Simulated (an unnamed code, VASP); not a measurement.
**AlP: VASP beside the unnamed code**

Wanted: the spread between two codes on one cell, functional and k mesh. The cell comes out of the VASP series on this material, whose earlier steps may have relaxed, scaled or displaced it; both programs get it as it stands.

Main program and level: unnamed code; plane waves, with VASP 6.6.1 beside it; relaxation of cell and atoms at LDA.

**1. The structure**

The structure is cubic, space group F-43m (No. 216). Conventional cell: a = 5.435 Å, b = 5.435 Å, c = 5.435 Å, α = 90.00°, β = 90.00°, γ = 90.00°. P has 4 Al at 2.35 Å nearest. Nearest to Al lie 4 P at 2.35 Å. Farther neighbours are not listed.

**2. VASP: relaxation of cell and atoms, LDA**

The relaxed volume is the usual yardstick between codes: its relative difference is about their pressure difference at one cell divided by the bulk modulus.

Lines of VASP's logs that name or quote its potential files are left out.

INCAR

```
SYSTEM = AlP
PREC = Accurate
ENCUT = 450
EDIFF = 1E-06
NELM = 100
ISMEAR = 0
SIGMA = 0.03
LREAL = .FALSE.
ALGO = Normal
GGA = CA
NBANDS = 10
LORBIT = 11
LWAVE = .FALSE.
LCHARG = .FALSE.
KPAR = 8
IBRION = 2
NSW = 50
ISIF = 3
EDIFFG = -0.006
```

POSCAR

```
AlP
1.0
    0.0000000000      2.7175219573      2.7175219573
    2.7175219573      0.0000000000      2.7175219573
    2.7175219573      2.7175219573      0.0000000000
P Al
1 1
Direct
    0.2500000000      0.2500000000      0.2500000000
    0.0000000000      0.0000000000      0.0000000000
```

KPOINTS

```
Automatic mesh
0
Gamma
8 8 8
0 0 0
```

The projector-augmented-wave data sets are P and Al (LDA family, release 64).

Command:

```bash
$ mpirun -np 8 vasp_std
```

Numbers of over 12 decimals in the logs are rounded to 6 here.

The program printed:

```text
[banner, memory and clock lines left out]
running    8 mpi-ranks, on    1 nodes
 distrk:  each k-point on    1 cores,    8 groups
 distr:  one band on    1 cores,    1 groups

 POSCAR found type information on POSCAR P Al
 POSCAR found :  2 types and       2 ions
|                                                                             |
|           W    W    AA    RRRRR   N    N  II  N    N   GGGG   !!!           |
|           W    W   A  A   R    R  NN   N  II  NN   N  G    G  !!!           |
|           W    W  A    A  R    R  N N  N  II  N N  N  G       !!!           |
|           W WW W  AAAAAA  RRRRR   N  N N  II  N  N N  G  GGG   !            |
|           WW  WW  A    A  R   R   N   NN  II  N   NN  G    G                |
|           W    W  A    A  R    R  N    N  II  N    N   GGGG   !!!           |
|                                                                             |
|     For optimal performance we recommend to set                             |
|       NCORE = 2 up to number-of-cores-per-socket                            |
|     NCORE specifies how many cores store one orbital (NPAR=cpu/NCORE).      |
|     This setting can greatly improve the performance of VASP for DFT.       |
|     The default, NCORE=1 might be grossly inefficient on modern             |
|     multi-core architectures or massively parallel machines. Do your        |
|     Unfortunately you need to use the default for GW and RPA                |
|     calculations (for HF NCORE is supported but not extensively tested      |
|     yet).                                                                   |
|                                                                             |

 LDA part: xc-table for (Slater(with rela. corr.)+CA(PZ))
 , standard interpolation
 POSCAR, INCAR and KPOINTS ok, starting setup
 FFT: planning ... GRIDC
 FFT: planning ... GRID_SOFT
 FFT: planning ... GRID
 WAVECAR not read
 entering main loop
       N       E                     dE             d eps       ncg     rms          rms(c)
DAV:   1     0.935932016971E+01    0.93593E+01   -0.29064E+03   588   0.541E+02
DAV:   2    -0.110670153553E+02   -0.20426E+02   -0.19728E+02   804   0.883E+01
DAV:   3    -0.118437129201E+02   -0.77670E+00   -0.77561E+00   736   0.173E+01
DAV:   4    -0.118494667626E+02   -0.57538E-02   -0.57532E-02   748   0.180E+00
DAV:   5    -0.118495172503E+02   -0.50488E-04   -0.50487E-04   698   0.147E-01    0.470E+00
DAV:   6    -0.114832108567E+02    0.36631E+00   -0.73018E-01   644   0.337E+00    0.293E+00
DAV:   7    -0.114174386953E+02    0.65772E-01   -0.23290E-01   728   0.204E+00    0.146E+00
DAV:   8    -0.114123686550E+02    0.50700E-02   -0.17803E-02   626   0.660E-01    0.186E-01
DAV:   9    -0.114122070499E+02    0.16161E-03   -0.11867E-03   632   0.185E-01    0.574E-02
DAV:  10    -0.114122205442E+02   -0.13494E-04   -0.41903E-05   680   0.365E-02    0.171E-02
DAV:  11    -0.114122225614E+02   -0.20172E-05   -0.45106E-06   668   0.122E-02    0.130E-02
DAV:  12    -0.114122223286E+02    0.23274E-06   -0.14457E-06   342   0.528E-03
   1 F= -.11412222E+02 E0= -.11412222E+02  d E =-.114122E+02
 curvature:   0.00 expect dE= 0.000E+00 dE for cont linesearch  0.000E+00
 trial: gam= 0.00000 g(F)=  0.335E-49 g(S)=  0.472E-07 ort = 0.000E+00 (trialstep = 0.100E+01)
 search vector abs. value=  0.473E-07
 reached required accuracy - stopping structural energy minimisation
```

From OUTCAR (step 2):

```text
ion  position               nearest neighbor table
   1  0.250  0.250  0.250-   2 2.35   2 2.35   2 2.35   2 2.35
   2  0.000  0.000  0.000-   1 2.35   1 2.35   1 2.35   1 2.35

  LATTYP: Found a face centered cubic cell.
 ALAT       =     5.4350439146

 Subroutine GETGRP returns: Found 24 space group operations
 (whereof 24 operations were pure point group operations)

The static configuration has the point symmetry T_d .

 Found     29 irreducible k-points:

   k-points           NKPTS =     29   k-points in BZ     NKDIM =     29   number of bands    NBANDS=     10

   dimension x,y,z NGX =    28 NGY =   28 NGZ =   28
   dimension x,y,z NGXF=    56 NGYF=   56 NGZF=   56

   ENCUT  =  450.0 eV  33.07 Ry    5.75 a.u.   6.65  6.65  6.65*2*pi/ulx,y,z

   NELECT =       8.0000    total number of electrons

 k-points in reciprocal lattice and weights: Automatic mesh
   0.00000000  0.00000000  0.00000000       0.002
   0.12500000  0.00000000  0.00000000       0.016
   0.25000000  0.00000000  0.00000000       0.016
   0.37500000  0.00000000  0.00000000       0.016
   0.50000000  0.00000000  0.00000000       0.008
   0.12500000  0.12500000  0.00000000       0.012
   0.25000000  0.12500000  0.00000000       0.047
   0.37500000  0.12500000  0.00000000       0.047
   0.50000000  0.12500000  0.00000000       0.047
[...]
-0.37500000  0.50000000  0.12500000       0.023
  -0.25000000  0.50000000  0.25000000       0.012

 average (electrostatic) potential at core
       1 -83.6257       2 -73.1282

 E-fermi :   4.7558

 k-point     1 :       0.0000    0.0000    0.0000
  band No.  band energies     occupation
      1      -7.0070      2.00000
      2       4.5777      2.00000
      3       4.5777      2.00000
      4       4.5777      2.00000
      5       7.8137      0.00000
      6       9.0690      0.00000
      7       9.0690      0.00000
      8       9.0690      0.00000
      9      13.4059      0.00000
    ...

 k-point     2 :       0.1250    0.0000    0.0000
  band No.  band energies     occupation
      1      -6.8309      2.00000
      2       3.3264      2.00000
      3       4.4257      2.00000
      4       4.4257      2.00000
      5       8.2194      0.00000
      6       9.3569      0.00000
      7       9.3569      0.00000
      8       9.6075      0.00000
      9      12.8890      0.00000
    ...

 k-point     3 :       0.2500    0.0000    0.0000
  band No.  band energies     occupation
      1      -6.3340      2.00000
      2       1.3428      2.00000
      3       4.1259      2.00000
      4       4.1259      2.00000
      5       7.8168      0.00000
      6       9.6608      0.00000
      7       9.6608      0.00000
      8      11.4473      0.00000
      9      12.8570      0.00000
    ...

  Total       -0.0008079     -0.0008079     -0.0008079      0.0000000      0.0000000      0.0000000
  in kB       -0.0322509     -0.0322509     -0.0322509      0.0000000      0.0000000      0.0000000
  external PRESSURE =      -0.0322509 kB  Pullay stress =       0.0000000 kB

  energy-cutoff  :      450.00
  volume of cell :       40.14
      direct lattice vectors                 reciprocal lattice vectors
     0.000000000  2.717521957  2.717521957    -0.183991154  0.183991154  0.183991154
     2.717521957  0.000000000  2.717521957     0.183991154 -0.183991154  0.183991154
     2.717521957  2.717521957  0.000000000     0.183991154  0.183991154 -0.183991154

 POSITION                                       TOTAL-FORCE (eV/Angst)
 -----------------------------------------------------------------------------------
      1.35876      1.35876      1.35876        -0.000000     -0.000000     -0.000000
      0.00000      0.00000      0.00000         0.000000      0.000000      0.000000
 -----------------------------------------------------------------------------------
    total drift:                               -0.000000     -0.000000     -0.000000

  FREE ENERGIE OF THE ION-ELECTRON SYSTEM (eV)
  ---------------------------------------------------
  free  energy   TOTEN  =       -11.4122223286 eV

  energy  without entropy=      -11.4122223286  energy(sigma->0) =      -11.41222233

 reached required accuracy - stopping structural energy minimisation

 total charge
# of ion       s       p       d       tot
------------------------------------------
    1        1.015   1.603   0.000   2.617
    2        0.404   0.399   0.000   0.803
--------------------------------------------------
tot          1.419   2.001   0.000   3.420

[... 3 further parts left out ...]
```

CONTCAR:

```
AlP
   1.00000000000000
     0.0000000000000000    2.7175219572999998    2.7175219572999998
     2.7175219572999998    0.0000000000000000    2.7175219572999998
     2.7175219572999998    2.7175219572999998    0.0000000000000000
  P               Al
     1     1
Direct
     0.2500000000000000    0.2500000000000000    0.2500000000000000
     0.0000000000000000    0.0000000000000000    0.0000000000000000
```

**3. The unnamed code: relaxation of cell and atoms, LDA**

The unnamed code runs on its default PAW (the set named soft_2) files.

The same cell, functional (in two slightly different forms), mesh and smearing now go to the unnamed code, which takes its cutoff from its data sets.

input.yaml

```yaml
crystal:
  lattice:
    - [0.0, 2.7175219573, 2.7175219573]
    - [2.7175219573, 0.0, 2.7175219573]
    - [2.7175219573, 2.7175219573, 0.0]
  atoms:
    - { symbol: P, position: [0.25, 0.25, 0.25] }
    - { symbol: Al, position: [0.0, 0.0, 0.0] }
hamiltonian:
  xc: lda
  pseudopotentials: { kind: paw }
kpoints:
  mp_grid: { grid: [8, 8, 8] }
scf:
  occupations: { method: gaussian, width: 0.03 }
relax:
  f_tol: 0.01
  max_steps: 60
  cell: { stress_tol: 0.05 }
output:
  forces: true
  stress: true
```

Command:

```bash
$ dft run input.yaml --threads 4 --pin off --max-ram 9216MiB --backend cpu --events-out ev --progress --plain --runs-dir out
```

The program printed:

```text
Engine: dft, aarch64-unknown-linux-gnu
Pseudopotentials: kind: paw
Pseudopotential: P, paw, valence charge 5, recommended cutoff 420 eV (normal), P.paw
Pseudopotential: Al, paw, valence charge 3, recommended cutoff 420 eV (normal), Al.paw
Functional definition: SPW92
  exchange = slater_x
  correlation = pw_c
Crystal: 2 atoms, lattice volume = 40.137 Å³
Basis set: ecut = 420 eV, 749 PW (Γ)
Bands: 8, of which v1, the nominal top of the filled ones, is band 4 counted from 1 (3 counted from 0)
Symmetry: 24 space group operations
Space group: F-43m (ITA 216), of the structure as read, at distance tolerance 3.4e-5 Å
k-points: 29 of 512 (time reversal used)
Non-local potential: P, projectors of the file, l = 0: 2, l = 1: 2, l = 2: 2
Non-local potential: Al, projectors of the file, l = 0: 2, l = 1: 2, l = 2: 1
PAW form: soft (Blöchl's): semilocal exchange-correlation on the pseudo side does not see the compensation charge
PAW frozen core: P, regenerated for the run's functional, and the local potential with it (the file was generated under x = pbe(κ = 0.804, μ = 0.219515), c = pbe(β = 0.066725))
PAW frozen core: Al, regenerated for the run's functional, and the local potential with it (the file was generated under x = pbe(κ = 0.804, μ = 0.219515), c = pbe(β = 0.066725))
PAW one-centre angular grid: P, 110 points (default); XC on 64 Gauss nodes
PAW one-centre angular grid: Al, 110 points (default); XC on 64 Gauss nodes
Initial density: superposition of atomic densities (neutral atoms: chi_scale 0, normalization atom), corrected by the library's trained network
Initial wavefunctions: pseudopotential atomic-orbital guess
Functional: x = slater, c = lda
SCF iter   1: F=—  HF=-1240.043631 eV  |F-HF|=—  |Δ(HF+E_count)|=         —  Δρ=4.29e-3  dr2=7.32e-3  ethr=1.77e-3  ⟨swp⟩=6.4  Hψ=2248  notcnv=0
preconditioner: auto → none  [insulator: Δε(μ)=1.385 eV  Ē_g=9.932 eV  σ=0.030 eV  W_gap=1.00  n_scr=8 (ndim 8)  ℏωp=16.6 eV  f_vac=0.000  D(μ)=0.00/eV (n_scr^D=0)  ε∞_Penn≈3.8]
SCF iter   2: F=—  HF=-1240.041528 eV  |F-HF|=—  |Δ(HF+E_count)|=   2.10e-3  Δρ=1.93e-3  dr2=8.99e-4  ethr=9.15e-5  ⟨swp⟩=2.5  Hψ=638  notcnv=0
SCF iter   3: F=—  HF=-1240.041343 eV  |F-HF|=—  |Δ(HF+E_count)|=   1.85e-4  Δρ=4.82e-4  dr2=7.97e-5  ethr=1.12e-5  ⟨swp⟩=1.8  Hψ=292  notcnv=0
SCF iter   4: F=—  HF=-1240.041331 eV  |F-HF|=—  |Δ(HF+E_count)|=   1.21e-5  Δρ=3.25e-5  dr2=3.61e-7  ethr=9.96e-7  ⟨swp⟩=2.1  Hψ=324  notcnv=0
iter 5 did not close the SCF: its close was put off for the readings that it lacked (scf_convergence_deferred on its scf_iter line)
SCF iter   5: F=-1240.041331 eV  HF=-1240.041331 eV  |F-HF|=8.04e-9  |Δ(HF+E_count)|=   9.80e-8  Δρ=7.05e-6  dr2=1.61e-8  ethr=4.51e-9  ⟨swp⟩=2.1  Hψ=360  notcnv=0
SCF iter   6: F=-1240.041331 eV  HF=-1240.041331 eV  |F-HF|=1.26e-10  |Δ(HF+E_count)|=   5.00e-9  Δρ=6.11e-7  dr2=2.39e-10  ethr=2.02e-10  ⟨swp⟩=2.5  Hψ=824  notcnv=0
SCF 1 converged in 6 iterations: F = -1240.041331 eV  dr2 = 2.39e-10
  greatest PAW one-centre occupation: 0.777 electrons in one spin orbital (limit 2), on the P atom at site 0 (counted from 0), in its partial waves of l = 0
relax step   1: F+E_penalty+E_count = -1240.04133056 eV  Δ(F+E_penalty+E_count) = +0.000e0 eV  max|allowed force component| = 1.665e-16 eV/Å  Δτ_max = 0.0000 Å  P = -0.055 GPa  Ω = 40.137 Å³  (6 SCF iters, dr2 threshold 1.00e-7 eV, accepted)
[...]
relax step   2: F+E_penalty+E_count = -1240.04133980 eV  Δ(F+E_penalty+E_count) = -9.238e-6 eV  max|allowed force component| = 5.551e-17 eV/Å  Δτ_max = 0.0000 Å  P = -0.015 GPa  Ω = 40.119 Å³  energy of the carried Pulay correction = +5.331e-6 eV  (3 SCF iters, dr2 threshold 7.57e-9 eV, accepted)
[...]
relax step   3: F+E_penalty+E_count = -1240.04133980 eV  Δ(F+E_penalty+E_count) = -3.911e-10 eV  max|allowed force component| = 4.163e-17 eV/Å  Δτ_max = 0.0000 Å  P = -0.015 GPa  Ω = 40.119 Å³  stress off target by 1.48e-2 GPa  SCF on the basis re-selected at this cell (its energy is not comparable with the rows above)  (4 SCF iters)
basis re-selected at this cell: Δ(F+E_penalty+E_count) = -3.911e-10 eV, ΔP = -0.000 GPa vs the last step (what re-selecting the basis moved, of the pressure what is left beyond the Pulay correction that the steps carried, after the strain that the cell walked since its last selection, with what the two solves' SCF thresholds leave and, on support functions, any second-order correction that the steps lacked; it is no  [...]
SCF converged after 4 iterations
Free energy (F): -1240.041340 eV
Harris-Foulkes:  -1240.041340 eV  (|F-HF|=1.36e-12)
Internal energy: -1240.041340 eV  (E = F + TS)
E sigma→0 (E₀):  -1240.041340 eV
Fermi energy:    5.712872 eV
--- Per-component energies (eV) ---
  E_band       = 4.069030
  E_kinetic    = 94.518322
  E_local      = -83.076856  (includes V_loc(G=0)·N_el)
  E_nonlocal   = 46.742450
  E_hartree    = 24.526715
  E_xc         = -100.917269
  E_vxc        = -90.669762  (∫ρ·V_xc dr)
  E_paw        = -983.600520  (= ΣΔE_a)
  E_vpaw       = -12.498552  (= ΣTr[D̂ρ^β])
  E_aug_tail   = -0.000001  (compensation charges beyond the density's cutoff)
  E_ewald      = -238.407248
  E_core_change = 0.173068  (= ΣΔE_core)
  E_smearing   = -0.000000  (= −TS)
  E_closure    = 0.000000  (closes the sum)
  Σ components = -1240.041340   (vs F -1240.041340, Δ=0.00e0)
--- Forces (eV/Å), atoms counted from 1 ---
  atom   1  P     -0.00000000     0.00000000     0.00000000
  atom   2  Al     0.00000000     0.00000000    -0.00000000
  max |Σ_I F_I| component: 1.85e-17 eV/Å
--- Stress (GPa, compression-positive) ---
       -0.014792      -0.000000      -0.000000
        0.000000      -0.014792       0.000000
        0.000000       0.000000      -0.014792
  P = ⅓ Tr σ = -0.0148 GPa (-0.148 kbar)
--- Relaxed structure (2 steps of the walk, 2 accepted, 1 SCFs on fresh bases) ---
  F+E_penalty+E_count = -1240.04133980 eV   max|allowed force component| = 4.163e-17 eV/Å   (the final SCF, on the basis selected at the relaxed cell)
  cell:  # Å, volume = 40.1194 Å³
    - [0, 2.717116, 2.717116]
    - [2.717116, 0, 2.717116]
    - [2.717116, 2.717116, 0]
  atoms:
    - { symbol: P, position: [0.25, 0.25, 0.25] }
    - { symbol: Al, position: [0, 0, 0] }
```

The job ended after 0.99 s (4 threads of Arm Neoverse V1, shared host; peak memory 0.3 GiB; 3.1 s of CPU time).

**4. Differences**

Known differences besides the PAW data sets themselves: the two LDA forms differ slightly; both relaxations stop at a tolerance, which leaves soft axes loose, and VASP keeps its plane-wave basis; the cutoff is 420 eV in the unnamed code and 450 eV in VASP; the unnamed code makes its cores anew for this functional, VASP keeps those of its LDA data sets; the unnamed code adds a Pulay correction to the stress that steers its cell, VASP none. Total energies have different zeros and are not compared.

Both answers:

```csv
quantity,unnamed code,VASP,difference
volume (Å³),40.12,40.14,-0.04 %
"edge a after relaxation, in the typed setting (Å)",3.843,3.843,-0.02 %
```

The walks stopped with -0.01 GPa left in the unnamed code and 0.00 GPa in VASP; each walk ends within a tolerance, so the volume difference is uncertain by about these residues over the bulk modulus, most in soft cells.

**5. Results**

| Item | Value |
| --- | --- |
| difference in volume (relaxation of cell and atoms, LDA) | -0.045 % |

**Reading.** The difference in volume is -0.045 % (relaxation of cell and atoms, LDA), within the 1.2 % picked in this series as the mark of a large difference, as far as the stopping tolerances let one tell. Differences of this kind measure data sets and numerical settings, not the functional's error against experiment.

[Lines on the potential files, build, host, timing and source positions are cut from VASP's logs without a mark.]

[Logs are printed without paths, hosts, clocks, repeated set-up lines and the standing remarks that a program may print on its own settings, such as how far it seeks lower states.]

[Hosts, paths, dates, database ids (printed as entryN), source tags and the programs' standing remarks are cut or masked in the printed files.]
